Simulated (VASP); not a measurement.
# ScZn (R-3m) in VASP: single point with r2SCAN

Aim: the single point of ScZn with r2SCAN.

All numbers are computed with VASP 6.6.1; they aren't measurements. Logs are shortened: lines on timing, memory, paths and dates and some standing lists are left out, and cuts for length are marked.

## (1) The cell of the first run

It takes space group R-3m (No. 166, trigonal). The conventional cell has a = 4.618 Å, b = 4.618 Å, c = 6.108 Å, α = 90.00°, β = 90.00°, γ = 120.00°. Sc (site symmetry -3m) has 8 Zn at 2.85 to 3.05 Å and 6 Sc at 3.35 Å within 3.8 Å. Zn (site symmetry -3m) has 8 Sc at 2.85 to 3.05 Å and 6 Zn at 3.35 Å within 3.8 Å.

## (2) Single point, r2SCAN

The input, POSCAR:

```
ScZn
1.0
    3.3522238914      0.0870707504      0.0870707504
    0.0870707504      3.3522238914      0.0870707504
    0.0870707504      0.0870707504      3.3522238914
Sc Zn
1 1
Direct
    0.0000000000      0.0000000000      0.0000000000
    0.5000000000      0.5000000000      0.5000000000
```

The input, INCAR.step1:

```
SYSTEM = ScZn
  PREC = Accurate
  ENCUT = 520
  ISMEAR = 0
  SIGMA = 0.15
  LREAL = .FALSE.
  LASPH = .TRUE.
  NELM = 80
  NBANDS = 18
  GGA = PE
  ALGO = Normal
  EDIFF = 1E-4
  LWAVE = .TRUE.
  LCHARG = .FALSE.
```

The input, INCAR.step2:

```
SYSTEM = ScZn
  PREC = Accurate
  ENCUT = 520
  EDIFF = 1E-7
  ISMEAR = 0
  SIGMA = 0.15
  LREAL = .FALSE.
  LASPH = .TRUE.
  NELM = 80
  ALGO = Normal
  ISIF = 2
  LWAVE = .FALSE.
  LCHARG = .TRUE.
  METAGGA = R2SCAN
  LMIXTAU = .TRUE.
  LELF = .TRUE.
  LVHAR = .TRUE.
  NBANDS = 18
  ISTART = 1
```

The input, KPOINTS:

```
regular mesh
0
G
  16 16 16
  0 0 0
```

Potentials or basis: VASP PAW PBE potentials, release 64 (Sc_sv, Zn).

Launch:

```sh
> cat potpaw_PBE.64/Sc_sv/POTCAR potpaw_PBE.64/Zn/POTCAR > POTCAR
> cp INCAR.step1 INCAR
> mpirun -np 1 vasp_std > vasp.out
> cp INCAR.step2 INCAR
> mpirun -np 1 vasp_std > vasp.out
```

OUTCAR:

```text
SYSTEM = ScZn
   PREC = Accurate
   ENCUT = 520
   EDIFF = 1E-7
   ISMEAR = 0
   LREAL = .FALSE.
   LASPH = .TRUE.
   NELM = 80
   ISIF = 2
   METAGGA = R2SCAN
   ISTART = 1

 ion  position               nearest neighbor table
   1  0.000  0.000  0.000-   2 2.85   2 2.85   2 2.85   2 2.85   2 2.85   2 2.85   2 3.05   2 3.05

   2  0.500  0.500  0.500-   1 2.85   1 2.85   1 2.85   1 2.85   1 2.85   1 2.85   1 3.05   1 3.05

  LATTYP: Found a trigonal (rhomboedric) cell.
 ALAT       =     3.3544847070
 COS(alpha) =     0.0525517938

  Lattice vectors:

 A1 = (   3.3522238914,   0.0870707504,   0.0870707504)
 A2 = (   0.0870707504,   3.3522238914,   0.0870707504)
 A3 = (   0.0870707504,   0.0870707504,   3.3522238914)

Analysis of symmetry for initial positions (statically):
=====================================================================
 Subroutine PRICEL returns:
 Original cell was already a primitive cell.

 Routine SETGRP: Setting up the symmetry group for a
 trigonal (rhombohedral) supercell.

 Subroutine GETGRP returns: Found 12 space group operations
 (whereof 12 operations were pure point group operations)
 out of a pool of 12 trial point group operations.

The static configuration has the point symmetry D_3d.

Analysis of symmetry for dynamics (positions and initial velocities):
=====================================================================
 Subroutine PRICEL returns:
 Original cell was already a primitive cell.

 Routine SETGRP: Setting up the symmetry group for a
 trigonal (rhombohedral) supercell.

 Subroutine GETGRP returns: Found 12 space group operations
 (whereof 12 operations were pure point group operations)
 out of a pool of 12 trial point group operations.

The dynamic configuration has the point symmetry D_3d.

 Subroutine INISYM returns: Found 12 space group operations
 (whereof 12 operations are pure point group operations),
 and found     1 'primitive' translations

----------------------------------------------------------------------------------------

                                     Primitive cell

  volume of cell :      37.5954

  direct lattice vectors                    reciprocal lattice vectors
     3.352223891  0.087070750  0.087070750     0.298702266 -0.007562083 -0.007562083
     0.087070750  3.352223891  0.087070750    -0.007562083  0.298702266 -0.007562083
     0.087070750  0.087070750  3.352223891    -0.007562083 -0.007562083  0.298702266

  length of vectors
     3.354484707  3.354484707  3.354484707     0.298893650  0.298893650  0.298893650

  position of ions in fractional coordinates (direct lattice)
     0.000000000  0.000000000  0.000000000
     0.500000000  0.500000000  0.500000000

  ion indices of the primitive-cell ions
   primitive index   ion index
                 1           1
                 2           2

----------------------------------------------------------------------------------------

 KPOINTS: regular mesh

Automatic generation of k-mesh.
 Grid dimensions read from file:
 generate k-points for:   16   16   16

 Generating k-lattice:

  Cartesian coordinates                     Fractional coordinates (reciprocal lattice)
     0.018668892 -0.000472630 -0.000472630     0.062500000  0.000000000  0.000000000
    -0.000472630  0.018668892 -0.000472630     0.000000000  0.062500000  0.000000000
    -0.000472630 -0.000472630  0.018668892     0.000000000  0.000000000  0.062500000

  Length of vectors
     0.018680853  0.018680853  0.018680853

  Shift w.r.t. Gamma in fractional coordinates (k-lattice)
     0.000000000  0.000000000  0.000000000

 Subroutine IBZKPT returns following result:
 ===========================================

 Found    417 irreducible k-points:

 Following reciprocal coordinates:
            Coordinates               Weight
  0.000000  0.000000  0.000000      1.000000
  0.062500 -0.000000 -0.000000      6.000000
  0.125000 -0.000000 -0.000000      6.000000
  0.187500  0.000000  0.000000      6.000000
  0.250000 -0.000000 -0.000000      6.000000
  0.312500 -0.000000 -0.000000      6.000000
[... 16 lines left out ...]
 -0.125000  0.062500 -0.000000     12.000000
 -0.062500  0.062500  0.000000      6.000000
 [... further k-points ...]
   k-points           NKPTS =    417   k-points in BZ     NKDIM =    417   number of bands    NBANDS=     18
   number of dos      NEDOS =    301   number of ions     NIONS =      2
   total plane-waves  NPLWV =  21952
   dimension x,y,z NGX =    28 NGY =   28 NGZ =   28
   dimension x,y,z NGXF=    56 NGYF=   56 NGZF=   56
   ions per type =               1   1
   NGX,Y,Z   is equivalent  to a cutoff of  13.88, 13.88, 13.88 a.u.
   NGXF,Y,Z  is equivalent  to a cutoff of  27.75, 27.75, 27.75 a.u.
 SYSTEM =  ScZn
   PREC   = accura    normal or accurate (medium, high low for compatibility)
   ISTART =      1    job   : 0-new  1-cont  2-samecut
   ICHARG =      0    charge: 1-file 2-atom 10-const
   ISPIN  =      1    spin polarized calculation?
   LNONCOLLINEAR =      F non collinear calculations
   LSORBIT =      F    spin-orbit coupling
   LASPH  =      T    aspherical Exc in radial PAW
   ENCUT  =  520.0 eV  38.22 Ry    6.18 a.u.   6.24  6.24  6.24*2*pi/ulx,y,z
   NELM   =     80;   NELMIN=  2; NELMDL=  0     # of ELM steps
   EDIFF  = 0.1E-06   stopping-criterion for ELM
   LREAL  =      F    real-space projection
   EDIFFG = 0.1E-05   stopping-criterion for IOM
   NSW    =      0    number of steps for IOM
   IBRION =     -1    ionic relax: 0-MD 1-quasi-New 2-CG
   NFREE  =      0    steps in history (QN), initial steepest desc. (CG)
   ISIF   =      2    stress and relaxation
   ISYM   =      2    0-nonsym 1-usesym 2-fastsym
   POTIM  = 0.5000    time-step for ionic-motion
   TEBEG  =    0.0;   TEEND  =   0.0 temperature during run
   PSTRESS=    0.0 pullay stress
   NELECT =      23.0000    total number of electrons
   NUPDOWN=      -1.0000    fix difference up-down
   EMIN   =  10.00;   EMAX   =-10.00  energy-range for DOS
   EFERMI =   0.00;   METHOD = LEGACY
   ISMEAR =     0;   SIGMA  =   0.15  broadening in eV -4-tet -1-fermi 0-gaus
   EFERMI_NEDOS =   21; number of points for ismear=-14 and -15
   IALGO  =     38    algorithm
   IMIX   =      4    mixing-type and parameters
     AMIX     =   0.40;   BMIX     =  1.00
     AMIX_MAG =   1.60;   BMIX_MAG =  1.00
  volume/ion in A,a.u.               =      18.80       126.85
  Fermi-wavevector in a.u.,A,eV,Ry     =   1.389758  2.626263 26.278678  1.931428
  Thomas-Fermi vector in A             =   2.513758
   LORBIT       =      0    0 simple, 1 ext, 2 COOP (PROOUT), +10 PAW based schemes
   METAGGA = R2SCAN    functional components
   LHFCALC =     F    Hartree Fock is set to
   AEXX    =    0.0000 exact exchange contribution
   IVDW    =     0    specifies the selected vdW correction
   LEPSILON=     F    determine dielectric tensor
   LRPA    =     F    only Hartree local field effects (RPA)
 non-spin polarized calculation
 Gauss-broadening in eV      SIGMA  =   0.15
  energy-cutoff  :      520.00
  volume of cell :       37.60
 maximum number of plane-waves:      1030
 NGX is ok and might be reduce to    28
   NGX = 13   NGY = 13   NGZ = 13

 number of electron      22.9999998 magnetization

 Free energy of the ion-electron system (eV)
  ---------------------------------------------------
  ext. energy  EPLUGINS =         0.00000000
  ---------------------------------------------------
  free energy    TOTEN  =       -21.04948404 eV

  energy without entropy =      -21.03208662  energy(sigma->0) =      -21.04078533

 E-fermi :   3.6824     XC(G=0): -11.6947

 val. band max:        3.6806192102   @ k =  -0.1875   0.2500   0.1250
 cond. band min:       3.6864912639   @ k =  -0.1250   0.1250   0.0000
 fundamental gap:      0.0058720537
 Fermi energy:         3.6824285272

 k-point     1 :       0.0000    0.0000    0.0000
  band No.  band energies     occupation
      1     -48.1895      2.00000
      2     -25.7648      2.00000
      3     -25.7648      2.00000
      4     -25.7621      2.00000
      5      -4.4276      2.00000
      6      -3.8330      2.00000
[... 10 lines left out ...]
     17       9.2437      0.00000
     18       9.4717      0.00000

 k-point     2 :       0.0625   -0.0000   -0.0000
  band No.  band energies     occupation
      1     -48.1890      2.00000
      2     -25.7710      2.00000
      3     -25.7642      2.00000
      4     -25.7623      2.00000
      5      -4.3664      2.00000
      6      -3.8295      2.00000
[... 10 lines left out ...]
     17       9.4443      0.00000
     18       9.5923      0.00000

 k-point     3 :       0.1250   -0.0000   -0.0000
  band No.  band energies     occupation
      1     -48.1873      2.00000
      2     -25.7907      2.00000
      3     -25.7626      2.00000
      4     -25.7608      2.00000
      5      -4.1880      2.00000
      6      -3.8194      2.00000
[... 10 lines left out ...]
     17       9.9498      0.00000
     18      10.0088      0.00000

 k-point     4 :       0.1875    0.0000    0.0000
  band No.  band energies     occupation
      1     -48.1848      2.00000
      2     -25.8202      2.00000
      3     -25.7601      2.00000
      4     -25.7584      2.00000
      5      -3.9349      2.00000
      6      -3.8044      2.00000
[... 375 lines left out ...]
      4     -25.7586      2.00000
      5      -3.8800      2.00000
      6      -3.7946      2.00000
[... 10 lines left out ...]
     17      10.1445      0.00000
     18      10.7890      0.00000

 k-point    23 :      -0.1250    0.0625   -0.0000
  band No.  band energies     occupation
      1     -48.1867      2.00000
      2     -25.7904      2.00000
      3     -25.7688      2.00000
      4     -25.7611      2.00000
      5      -4.1160      2.00000
      6      -3.8101      2.00000
[... 10 lines left out ...]
     17       9.5843      0.00000
     18      10.1747      0.00000

 k-point    24 :      -0.0625    0.0625    0.0000
  band No.  band energies     occupation
      1     -48.1884      2.00000
      2     -25.7717      2.00000
      3     -25.7694      2.00000
      4     -25.7626      2.00000
      5      -4.2986      2.00000
      6      -3.8217      2.00000
[... 10 lines left out ...]
     17       9.2183      0.00000
     18       9.7304      0.00000

 [... further k-points ...]

------------------------ aborting loop because EDIFF is reached ----------------------------------------

  FORCE on cell =-STRESS in cart. coord.  units (eV):
  Direction    XX          YY          ZZ          XY          YZ          ZX
  --------------------------------------------------------------------------------------
  -------------------------------------------------------------------------------------
  Total       -0.1290103     -0.1290103     -0.1290103     -0.7567162     -0.7567162     -0.7567162
  in kB       -5.4979482     -5.4979482     -5.4979482    -32.2484746    -32.2484746    -32.2484746
  external PRESSURE =      -5.4979482 kB  Pullay stress =       0.0000000 kB

 VOLUME and BASIS-vectors are now :
 -----------------------------------------------------------------------------
  energy-cutoff  :      520.00
  volume of cell :       37.60
      direct lattice vectors                 reciprocal lattice vectors
     3.352223891  0.087070750  0.087070750     0.298702266 -0.007562083 -0.007562083
     0.087070750  3.352223891  0.087070750    -0.007562083  0.298702266 -0.007562083
     0.087070750  0.087070750  3.352223891    -0.007562083 -0.007562083  0.298702266

 POSITION                                       TOTAL-FORCE (eV/Angst)
 -----------------------------------------------------------------------------------
      0.00000      0.00000      0.00000        -0.000000      0.000000     -0.000000
      1.76318      1.76318      1.76318         0.000000     -0.000000      0.000000
 -----------------------------------------------------------------------------------
    total drift:                                0.000000      0.000000      0.000000

  FREE ENERGIE OF THE ION-ELECTRON SYSTEM (eV)
  ---------------------------------------------------
  free  energy   TOTEN  =       -21.0494840367 eV

  energy  without entropy=      -21.0320866216  energy(sigma->0) =      -21.04078533
```

Run time: 8 min. Hardware: 1 thread of Intel Xeon 6975P-C (Granite Rapids), shared host; peak memory 0.4 GiB.

Results:

| Quantity | Value |
| --- | --- |
| Free energy | -21.0495 eV |
| Pressure | -0.5 GPa |
| Band gap on the k mesh | zero (an odd number of electrons rules out a gap without spin polarisation) |

Levels at points of the mesh, in eV from the Fermi level:
```
           k point  band 10  band 11  band 12  band 13  band 14  band 15
(0.00, 0.00, 0.00)    -7.14     0.20     0.20     3.05     3.05     3.14
(0.50, 0.00, 0.00)    -4.74    -3.85     0.44     1.26     1.48     3.09
(0.50, 0.50, 0.00)    -3.76    -1.08    -0.50     0.32     2.24     2.30
(0.50, 0.50, 0.50)    -2.02    -1.71    -1.71     0.76     3.89     3.89
```

Caveat: the PAW data sets were made with another functional, which shifts forces and pressure a little.
